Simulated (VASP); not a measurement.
# A VASP study of FeP (r2SCAN): structure first, properties next, part 6 of 7

Wanted: the relaxed cell of FeP and its properties. The start is a cell from a database of measured crystal structures.

VASP 6.6.1; r2SCAN, spin-polarised from a ferromagnetic start; plane waves and PAW (Fe, P).

Still holding for the runs below: The magnetic state follows from one typed start and may not be the lowest. Experiment finds antiferromagnetic order in this phase (a transition is listed at 120 K, arxiv:2003.10968), so this ferromagnetic run describes another state. The k-mesh is coarse for a metal.

So far, moment of the cell, from the last line of the log (μB): step 2 (full relaxation (r2SCAN)) 1.94; step 6 (total and projected DOS (r2SCAN)) 1.96; step 7 (field gradients at the nuclei (r2SCAN)) 1.94; step 8 (volume scan with r2SCAN) 1.93.

## (9) Volume scan with r2SCAN (run 2)

INCAR

```
SYSTEM = FeP
PREC = Accurate
ENCUT = 400
EDIFF = 1E-06
NELM = 100
ISMEAR = 0
SIGMA = 0.05
LREAL = .FALSE.
ALGO = Normal
METAGGA = R2SCAN
LASPH = .TRUE.
NBANDS = 40
ISPIN = 2
MAGMOM = 0.545 0.545 0.545 0.545 -0.023 -0.023 -0.023 -0.023
LMAXMIX = 4
LORBIT = 11
LWAVE = .FALSE.
LCHARG = .FALSE.
KPAR = 4
ISIF = 2
```

POSCAR

```
FeP
1.0
    5.0639416658      0.0000000000      0.0000000000
    0.0000000000      2.9979026677      0.0000000000
    0.0000000000      0.0000000000      5.6328650951
Fe P
4 4
Direct
    0.0011990440      0.7500000000      0.2014574604
    0.9988009560      0.2500000000      0.7985425396
    0.4988009560      0.2500000000      0.7014574604
    0.5011990440      0.7500000000      0.2985425396
    0.8096038199      0.7500000000      0.5674199186
    0.1903961801      0.2500000000      0.4325800814
    0.6903961801      0.2500000000      0.0674199186
    0.3096038199      0.7500000000      0.9325800814
```

KPOINTS

```
Automatic mesh
0
Gamma
4 6 4
0 0 0
```

The projector-augmented-wave data sets are Fe and P (PBE family, release 64).

Started as:

```console
$ mpirun -np 4 vasp_std
```

What it wrote:

```text
[... set-up lines as in an earlier step ...]
 entering main loop
       N       E                     dE             d eps       ncg     rms          rms(c)
DAV:   1     0.347583179578E+03    0.34758E+03   -0.18390E+04  5760   0.124E+03
DAV:   2    -0.730474547721E+02   -0.42063E+03   -0.39539E+03  5760   0.335E+02
DAV:   3    -0.109627125541E+03   -0.36580E+02   -0.34340E+02  6728   0.115E+02
DAV:   4    -0.111420697137E+03   -0.17936E+01   -0.17791E+01  7736   0.246E+01
DAV:   5    -0.111470277137E+03   -0.49580E-01   -0.49559E-01  7696   0.381E+00    0.407E+01
DAV:   6    -0.107931242782E+03    0.35390E+01   -0.10975E+02  7440   0.137E+02    0.295E+01
DAV:   7    -0.961318801094E+02    0.11799E+02   -0.43245E+01  6608   0.994E+01    0.119E+01
DAV:   8    -0.967760080191E+02   -0.64413E+00   -0.54084E+00  7104   0.111E+01    0.550E+00
DAV:   9    -0.965593327599E+02    0.21668E+00   -0.50379E-01  8312   0.920E+00    0.155E+00
DAV:  10    -0.965621740764E+02   -0.28413E-02   -0.78666E-02  8976   0.184E+00    0.748E-01
DAV:  11    -0.965646950854E+02   -0.25210E-02   -0.42123E-03  8008   0.631E-01    0.303E-01
DAV:  12    -0.965650528699E+02   -0.35778E-03   -0.14419E-03  7296   0.392E-01    0.124E-01
DAV:  13    -0.965650618533E+02   -0.89834E-05   -0.26667E-04  8824   0.141E-01    0.830E-02
DAV:  14    -0.965650756785E+02   -0.13825E-04   -0.49485E-05  8816   0.538E-02    0.548E-02
DAV:  15    -0.965650675953E+02    0.80833E-05   -0.34247E-05  7272   0.783E-02    0.149E-02
DAV:  16    -0.965650687285E+02   -0.11332E-05   -0.76497E-06  7864   0.223E-02    0.454E-03
DAV:  17    -0.965650691476E+02   -0.41919E-06   -0.78777E-07  3536   0.897E-03
   1 F= -.96565069E+02 E0= -.96564453E+02  d E =-.123318E-02  mag=     1.9374
```

The job ended after 67 s (4 MPI ranks of Intel Xeon 6975P-C (Granite Rapids), shared host; peak memory 1 GiB; 3.9 min of CPU time).

OUTCAR, selected parts (step 9):

```text
   ENCUT  =  400.0 eV  29.40 Ry    5.42 a.u.   8.26  4.89  9.19*2*pi/ulx,y,z

   NELECT =      52.0000    total number of electrons

 E-fermi :  10.3944

 spin component 1
 k-point     1 :       0.0000    0.0000    0.0000
  band No.  band energies     occupation
    ...
     23       9.2049      1.00000
     24       9.2420      1.00000
     25       9.3033      1.00000
     26       9.6266      1.00000
     27       9.6453      1.00000
     28      10.5373      0.00003
     29      11.8432      0.00000
     30      12.2026      0.00000
     31      13.7308      0.00000
     32      13.8560      0.00000
    ...

 k-point     2 :       0.2500    0.0000    0.0000
  band No.  band energies     occupation
    ...
     22       8.8845      1.00000
     23       8.9967      1.00000
     24       9.2961      1.00000
     25       9.5467      1.00000
     26       9.5952      1.00000
     27      10.5064      0.00077
     28      10.6694      0.00000
     29      12.4551      0.00000
     30      12.5930      0.00000
     31      12.7674      0.00000
    ...

  Total        5.9330050      4.8685144      6.1727098      0.0000000      0.0000000      0.0000000
  in kB      111.1603029     91.2160925    115.6513924      0.0000000      0.0000000      0.0000000
  external PRESSURE =     106.0092626 kB  Pullay stress =       0.0000000 kB

 POSITION                                       TOTAL-FORCE (eV/Angst)
 -----------------------------------------------------------------------------------
      0.00607      2.24843      1.13478        -0.095070     -0.000000     -0.144004
      5.05787      0.74948      4.49808         0.095070     -0.000000      0.144004
      2.52590      0.74948      3.95122         0.095070      0.000000     -0.144004
      2.53804      2.24843      1.68165        -0.095070      0.000000      0.144004
      4.09979      2.24843      3.19620         0.110331      0.000000     -0.035614
      0.96416      0.74948      2.43667        -0.110331      0.000000      0.035614
      3.49613      0.74948      0.37977        -0.110331      0.000000     -0.035614
      1.56782      2.24843      5.25310         0.110331      0.000000      0.035614
 -----------------------------------------------------------------------------------
    total drift:                                0.000000     -0.000000      0.000000

  FREE ENERGIE OF THE ION-ELECTRON SYSTEM (eV)
  ---------------------------------------------------
  free  energy   TOTEN  =       -96.5650691476 eV

  energy  without entropy=      -96.5638359663  energy(sigma->0) =      -96.56445256

 magnetization (x)
# of ion       s       p       d       tot
------------------------------------------
    1        0.007  -0.000   0.531   0.537
    2        0.007  -0.000   0.531   0.537
    3        0.007  -0.000   0.531   0.537
    4        0.007  -0.000   0.531   0.537
    5       -0.002  -0.018   0.000  -0.020
    6       -0.002  -0.018   0.000  -0.020
    7       -0.002  -0.018   0.000  -0.020
    8       -0.002  -0.018   0.000  -0.020
--------------------------------------------------
tot          0.017  -0.072   2.124   2.069

[... 5 parts as in an earlier step ...]

[... 16 further parts left out ...]
```

This step gave:

| Property | Result |
| --- | --- |
| free energy (TOTEN) | -96.5651 eV |
| energy at zero smearing | -96.5645 eV |
| Fermi energy | 10.39 eV |
| pressure | 10.60 GPa |
| moment of the cell, from the last line of the log | 1.937 μB |

Force by atom:

```csv
atom,x (eV/Å),y (eV/Å),z (eV/Å),size
Fe1,-0.095,0.000,-0.144,0.173
Fe2,0.095,0.000,0.144,0.173
Fe3,0.095,0.000,-0.144,0.173
Fe4,-0.095,0.000,0.144,0.173
P5,0.110,0.000,-0.036,0.116
P6,-0.110,0.000,0.036,0.116
P7,-0.110,0.000,-0.036,0.116
P8,0.110,0.000,0.036,0.116
```

The pressure falls from 16.89 to 10.60 GPa.

The run ends at a pressure of 10.60 GPa, with forces up to 0.17 eV/Å.

## (10) Volume scan with r2SCAN (run 3)

INCAR is that of step 9.

Changes to POSCAR since step 9:

```diff
@@ -2,5 +2,5 @@
 1.0
-    5.0639416658      0.0000000000      0.0000000000
-    0.0000000000      2.9979026677      0.0000000000
-    0.0000000000      0.0000000000      5.6328650951
+    5.0988665051      0.0000000000      0.0000000000
+    0.0000000000      3.0185785118      0.0000000000
+    0.0000000000      0.0000000000      5.6717136682
 Fe P
```

KPOINTS is that of step 9.

Started as:

```console
$ mpirun -np 4 vasp_std
```

What it wrote:

```text
[... set-up lines as in an earlier step ...]
 entering main loop
       N       E                     dE             d eps       ncg     rms          rms(c)
DAV:   1     0.343651309160E+03    0.34365E+03   -0.18460E+04  5760   0.124E+03
DAV:   2    -0.740276875251E+02   -0.41768E+03   -0.39280E+03  5760   0.333E+02
DAV:   3    -0.109876537673E+03   -0.35849E+02   -0.33591E+02  6880   0.113E+02
DAV:   4    -0.111629496904E+03   -0.17530E+01   -0.17394E+01  7736   0.241E+01
[...]
DAV:  15    -0.966547594173E+02    0.11729E-04   -0.32832E-05  7344   0.772E-02    0.223E-02
DAV:  16    -0.966547584246E+02    0.99273E-06   -0.12713E-05  8992   0.328E-02    0.578E-03
DAV:  17    -0.966547593040E+02   -0.87946E-06   -0.11926E-06  3640   0.851E-03
   1 F= -.96654759E+02 E0= -.96654145E+02  d E =-.122823E-02  mag=     1.9377
```

Run time: 67 s. Hardware: 4 MPI ranks; peak memory 1.1 GiB; 3.9 min of CPU time.

OUTCAR, selected parts (step 10):

```text
  Total        2.8347643      2.3331813      2.9561533     -0.0000000      0.0000000      0.0000000
  in kB       52.0279979     42.8221681     54.2559189     -0.0000000      0.0000000      0.0000000
  external PRESSURE =      49.7020283 kB  Pullay stress =       0.0000000 kB

 POSITION                                       TOTAL-FORCE (eV/Angst)
 -----------------------------------------------------------------------------------
      0.00611      2.26393      1.14261        -0.043610     -0.000000     -0.070973
      5.09275      0.75464      4.52910         0.043610     -0.000000      0.070973
      2.54332      0.75464      3.97847         0.043610      0.000000     -0.070973
      2.55555      2.26393      1.69325        -0.043610     -0.000000      0.070973
      4.12806      2.26393      3.21824         0.055049     -0.000000     -0.017326
      0.97080      0.75464      2.45347        -0.055049     -0.000000      0.017326
      3.52024      0.75464      0.38239        -0.055049     -0.000000     -0.017326
      1.57863      2.26393      5.28933         0.055049     -0.000000      0.017326
 -----------------------------------------------------------------------------------
    total drift:                                0.000000     -0.000000     -0.000000

  FREE ENERGIE OF THE ION-ELECTRON SYSTEM (eV)
  ---------------------------------------------------
  free  energy   TOTEN  =       -96.6547593040 eV

  energy  without entropy=      -96.6535310758  energy(sigma->0) =      -96.65414519

 magnetization (x)
# of ion       s       p       d       tot
------------------------------------------
    1        0.006  -0.001   0.535   0.541
    2        0.006  -0.001   0.535   0.541
    3        0.006  -0.001   0.535   0.541
    4        0.006  -0.001   0.535   0.541
    5       -0.002  -0.019   0.000  -0.021
    6       -0.002  -0.019   0.000  -0.021
    7       -0.002  -0.019   0.000  -0.021
    8       -0.002  -0.019   0.000  -0.021
--------------------------------------------------
tot          0.016  -0.079   2.140   2.077

[... 1 part as in an earlier step ...]

[... 2 further parts left out ...]
[key lines of the parts left out:]
E-fermi :  10.0769
```

The pressure falls from 10.60 to 4.97 GPa.

The run ends at a pressure of 4.97 GPa, with forces up to 0.083 eV/Å.

## (11) Volume scan with r2SCAN (run 4)

INCAR is that of step 10.

Changes to POSCAR since step 10:

```diff
@@ -2,5 +2,5 @@
 1.0
-    5.0988665051      0.0000000000      0.0000000000
-    0.0000000000      3.0185785118      0.0000000000
-    0.0000000000      0.0000000000      5.6717136682
+    5.1333193509      0.0000000000      0.0000000000
+    0.0000000000      3.0389749313      0.0000000000
+    0.0000000000      0.0000000000      5.7100372204
 Fe P
```

KPOINTS is that of step 10.

Started as:

```console
$ mpirun -np 4 vasp_std
```

What it wrote:

```text
[... set-up lines as in an earlier step ...]
 entering main loop
       N       E                     dE             d eps       ncg     rms          rms(c)
[... 15 cycles as in an earlier step ...]
DAV:  16    -0.966852517521E+02    0.28476E-05   -0.78455E-06  8000   0.302E-02    0.976E-03
DAV:  17    -0.966852529608E+02   -0.12086E-05   -0.25858E-06  3952   0.113E-02    0.202E-03
DAV:  18    -0.966852533654E+02   -0.40459E-06   -0.92712E-07  3496   0.688E-03
   1 F= -.96685253E+02 E0= -.96684577E+02  d E =-.135309E-02  mag=     1.9407
```

Run time: 70 s. Hardware: 4 MPI ranks; peak memory 1.1 GiB.

From OUTCAR (step 11):

```text
  Total       -0.0405560     -0.0202165     -0.0359380      0.0000000      0.0000000      0.0000000
  in kB       -0.7294595     -0.3636234     -0.6463983      0.0000000      0.0000000      0.0000000
  external PRESSURE =      -0.5798271 kB  Pullay stress =       0.0000000 kB

 POSITION                                       TOTAL-FORCE (eV/Angst)
 -----------------------------------------------------------------------------------
      0.00616      2.27923      1.15033         0.003662     -0.000000     -0.004159
      5.12716      0.75974      4.55971        -0.003662      0.000000      0.004159
      2.56050      0.75974      4.00535        -0.003662      0.000000     -0.004159
      2.57281      2.27923      1.70469         0.003662     -0.000000      0.004159
      4.15595      2.27923      3.23999         0.003344     -0.000000      0.000589
      0.97736      0.75974      2.47005        -0.003344     -0.000000     -0.000589
      3.54402      0.75974      0.38497        -0.003344     -0.000000      0.000589
      1.58930      2.27923      5.32507         0.003344     -0.000000     -0.000589
 -----------------------------------------------------------------------------------
    total drift:                                0.000000     -0.000000     -0.000000

  FREE ENERGIE OF THE ION-ELECTRON SYSTEM (eV)
  ---------------------------------------------------
  free  energy   TOTEN  =       -96.6852533654 eV

  energy  without entropy=      -96.6839002752  energy(sigma->0) =      -96.68457682

[... 3 parts as in an earlier step ...]

[... 1 further part left out ...]
[key lines of the parts left out:]
E-fermi :   9.7724
```

The pressure falls from 4.97 to -0.06 GPa, so it vanishes between these two volumes.

## (12) Volume scan with r2SCAN (run 5)

INCAR is that of step 11.

Changes to POSCAR since step 11:

```diff
@@ -2,5 +2,5 @@
 1.0
-    5.1333193509      0.0000000000      0.0000000000
-    0.0000000000      3.0389749313      0.0000000000
-    0.0000000000      0.0000000000      5.7100372204
+    5.1673158340      0.0000000000      0.0000000000
+    0.0000000000      3.0591011796      0.0000000000
+    0.0000000000      0.0000000000      5.7478531385
 Fe P
```

KPOINTS is that of step 11.

Started as:

```console
$ mpirun -np 4 vasp_std
```

What it wrote:

```text
[... set-up lines as in an earlier step ...]
 entering main loop
       N       E                     dE             d eps       ncg     rms          rms(c)
DAV:   1     0.339276698154E+03    0.33928E+03   -0.18350E+04  5760   0.122E+03
DAV:   2    -0.744902329549E+02   -0.41377E+03   -0.38933E+03  5760   0.330E+02
DAV:   3    -0.110060928444E+03   -0.35571E+02   -0.33228E+02  6840   0.112E+02
DAV:   4    -0.111876835199E+03   -0.18159E+01   -0.18017E+01  7784   0.243E+01
[...]
DAV:  16    -0.966630766464E+02    0.17093E-05   -0.74458E-06  7936   0.281E-02    0.843E-03
DAV:  17    -0.966630776934E+02   -0.10469E-05   -0.20961E-06  3904   0.935E-03    0.282E-03
DAV:  18    -0.966630782179E+02   -0.52456E-06   -0.57712E-07  3496   0.488E-03
   1 F= -.96663078E+02 E0= -.96662180E+02  d E =-.179626E-02  mag=     1.9572
```

Run time: 69 s. Hardware: 4 MPI ranks; peak memory 1.1 GiB.

From OUTCAR (step 12):

```text
  Total       -2.6942881     -2.1544713     -2.8048675      0.0000000      0.0000000      0.0000000
  in kB      -47.5105550    -37.9915292    -49.4604916      0.0000000      0.0000000      0.0000000
  external PRESSURE =     -44.9875253 kB  Pullay stress =       0.0000000 kB

 POSITION                                       TOTAL-FORCE (eV/Angst)
 -----------------------------------------------------------------------------------
      0.00620      2.29433      1.15795         0.047505     -0.000000      0.054860
      5.16112      0.76478      4.58991        -0.047505      0.000000     -0.054860
      2.57746      0.76478      4.03187        -0.047505      0.000000      0.054860
      2.58985      2.29433      1.71598         0.047505     -0.000000     -0.054860
      4.18348      2.29433      3.26145        -0.045249     -0.000000      0.020003
      0.98384      0.76478      2.48641         0.045249     -0.000000     -0.020003
      3.56750      0.76478      0.38752         0.045249     -0.000000      0.020003
      1.59982      2.29433      5.36033        -0.045249     -0.000000     -0.020003
 -----------------------------------------------------------------------------------
    total drift:                                0.000000     -0.000000      0.000000

  FREE ENERGIE OF THE ION-ELECTRON SYSTEM (eV)
  ---------------------------------------------------
  free  energy   TOTEN  =       -96.6630782179 eV

  energy  without entropy=      -96.6612819611  energy(sigma->0) =      -96.66218009

 magnetization (x)
# of ion       s       p       d       tot
------------------------------------------
    1        0.006  -0.001   0.548   0.552
    2        0.006  -0.001   0.548   0.552
    3        0.006  -0.001   0.548   0.552
    4        0.006  -0.001   0.548   0.552
    5       -0.003  -0.022   0.000  -0.025
    6       -0.003  -0.022   0.000  -0.025
    7       -0.003  -0.022   0.000  -0.025
    8       -0.003  -0.022   0.000  -0.025
--------------------------------------------------
tot          0.013  -0.094   2.191   2.110

[... 1 part as in an earlier step ...]

[... 2 further parts left out ...]
[key lines of the parts left out:]
E-fermi :   9.4841
```

The pressure falls from -0.06 to -4.50 GPa.

The run ends at a pressure of -4.50 GPa, with forces up to 0.073 eV/Å.

## (13) Volume scan with r2SCAN (run 6)

INCAR is that of step 12.

Changes to POSCAR since step 12:

```diff
@@ -2,5 +2,5 @@
 1.0
-    5.1673158340      0.0000000000      0.0000000000
-    0.0000000000      3.0591011796      0.0000000000
-    0.0000000000      0.0000000000      5.7478531385
+    5.2008707732      0.0000000000      0.0000000000
+    0.0000000000      3.0789660296      0.0000000000
+    0.0000000000      0.0000000000      5.7851779060
 Fe P
```

KPOINTS is that of step 12.

Started as:

```console
$ mpirun -np 4 vasp_std
```

What it wrote:

```text
[... set-up lines as in an earlier step ...]
 entering main loop
       N       E                     dE             d eps       ncg     rms          rms(c)
DAV:   1     0.337655888669E+03    0.33766E+03   -0.18404E+04  5760   0.122E+03
DAV:   2    -0.744854598514E+02   -0.41214E+03   -0.38857E+03  5760   0.329E+02
DAV:   3    -0.110089914612E+03   -0.35604E+02   -0.33239E+02  6832   0.111E+02
DAV:   4    -0.111912519003E+03   -0.18226E+01   -0.18058E+01  7712   0.243E+01
[...]
DAV:  15    -0.965939525052E+02   -0.15888E-05   -0.31514E-05  7072   0.613E-02    0.230E-02
DAV:  16    -0.965939510773E+02    0.14280E-05   -0.85570E-06  8368   0.289E-02    0.788E-03
DAV:  17    -0.965939520050E+02   -0.92769E-06   -0.15979E-06  3768   0.881E-03
   1 F= -.96593952E+02 E0= -.96592819E+02  d E =-.226508E-02  mag=     1.9938
```

The job ended after 66 s (4 MPI ranks; peak memory 1.1 GiB; 3.9 min of CPU time).

OUTCAR, selected parts (step 13):

```text
  Total       -5.1727528     -4.1010889     -5.3941190      0.0000000      0.0000000      0.0000000
  in kB      -89.4611817    -70.9270804    -93.2896420      0.0000000      0.0000000      0.0000000
  external PRESSURE =     -84.5593014 kB  Pullay stress =       0.0000000 kB

 POSITION                                       TOTAL-FORCE (eV/Angst)
 -----------------------------------------------------------------------------------
      0.00624      2.30922      1.16547         0.087103      0.000000      0.106271
      5.19463      0.76974      4.61971        -0.087103     -0.000000     -0.106271
      2.59420      0.76974      4.05806        -0.087103      0.000000      0.106271
      2.60667      2.30922      1.72712         0.087103      0.000000     -0.106271
      4.21064      2.30922      3.28263        -0.090840      0.000000      0.041683
      0.99023      0.76974      2.50255         0.090840      0.000000     -0.041683
      3.59066      0.76974      0.39004         0.090840      0.000000      0.041683
      1.61021      2.30922      5.39514        -0.090840      0.000000     -0.041683
 -----------------------------------------------------------------------------------
    total drift:                                0.000000     -0.000000     -0.000000

  FREE ENERGIE OF THE ION-ELECTRON SYSTEM (eV)
  ---------------------------------------------------
  free  energy   TOTEN  =       -96.5939520050 eV

  energy  without entropy=      -96.5916869298  energy(sigma->0) =      -96.59281947

 magnetization (x)
# of ion       s       p       d       tot
------------------------------------------
    1        0.006  -0.002   0.561   0.566
    2        0.006  -0.002   0.561   0.566
    3        0.006  -0.002   0.561   0.566
    4        0.006  -0.002   0.561   0.566
    5       -0.003  -0.024   0.000  -0.027
    6       -0.003  -0.024   0.000  -0.027
    7       -0.003  -0.024   0.000  -0.027
    8       -0.003  -0.024   0.000  -0.027
--------------------------------------------------
tot          0.012  -0.101   2.244   2.155

[... 1 part as in an earlier step ...]

[... 2 further parts left out ...]
[key lines of the parts left out:]
E-fermi :   9.2153
```

The pressure falls from -4.50 to -8.46 GPa.

The run ends at a pressure of -8.46 GPa, with forces up to 0.14 eV/Å.

(Continued in part 7 of 7.)

[Lines on the potential files, build, host, timing and source positions are cut from VASP's logs without a mark.]

[Logs are printed without paths, hosts, clocks, repeated set-up lines and the standing remarks that a program may print on its own settings, such as how far it seeks lower states.]

[Hosts, paths, dates, database ids (printed as entryN), source tags and the programs' standing remarks are cut or masked in the printed files.]

[A measured line is paired with the nearest computed mode of its activity, which favours agreement.]

[In band tables of VASP the shares of atoms and orbitals are scaled to a sum of 1 inside the atoms' spheres.]
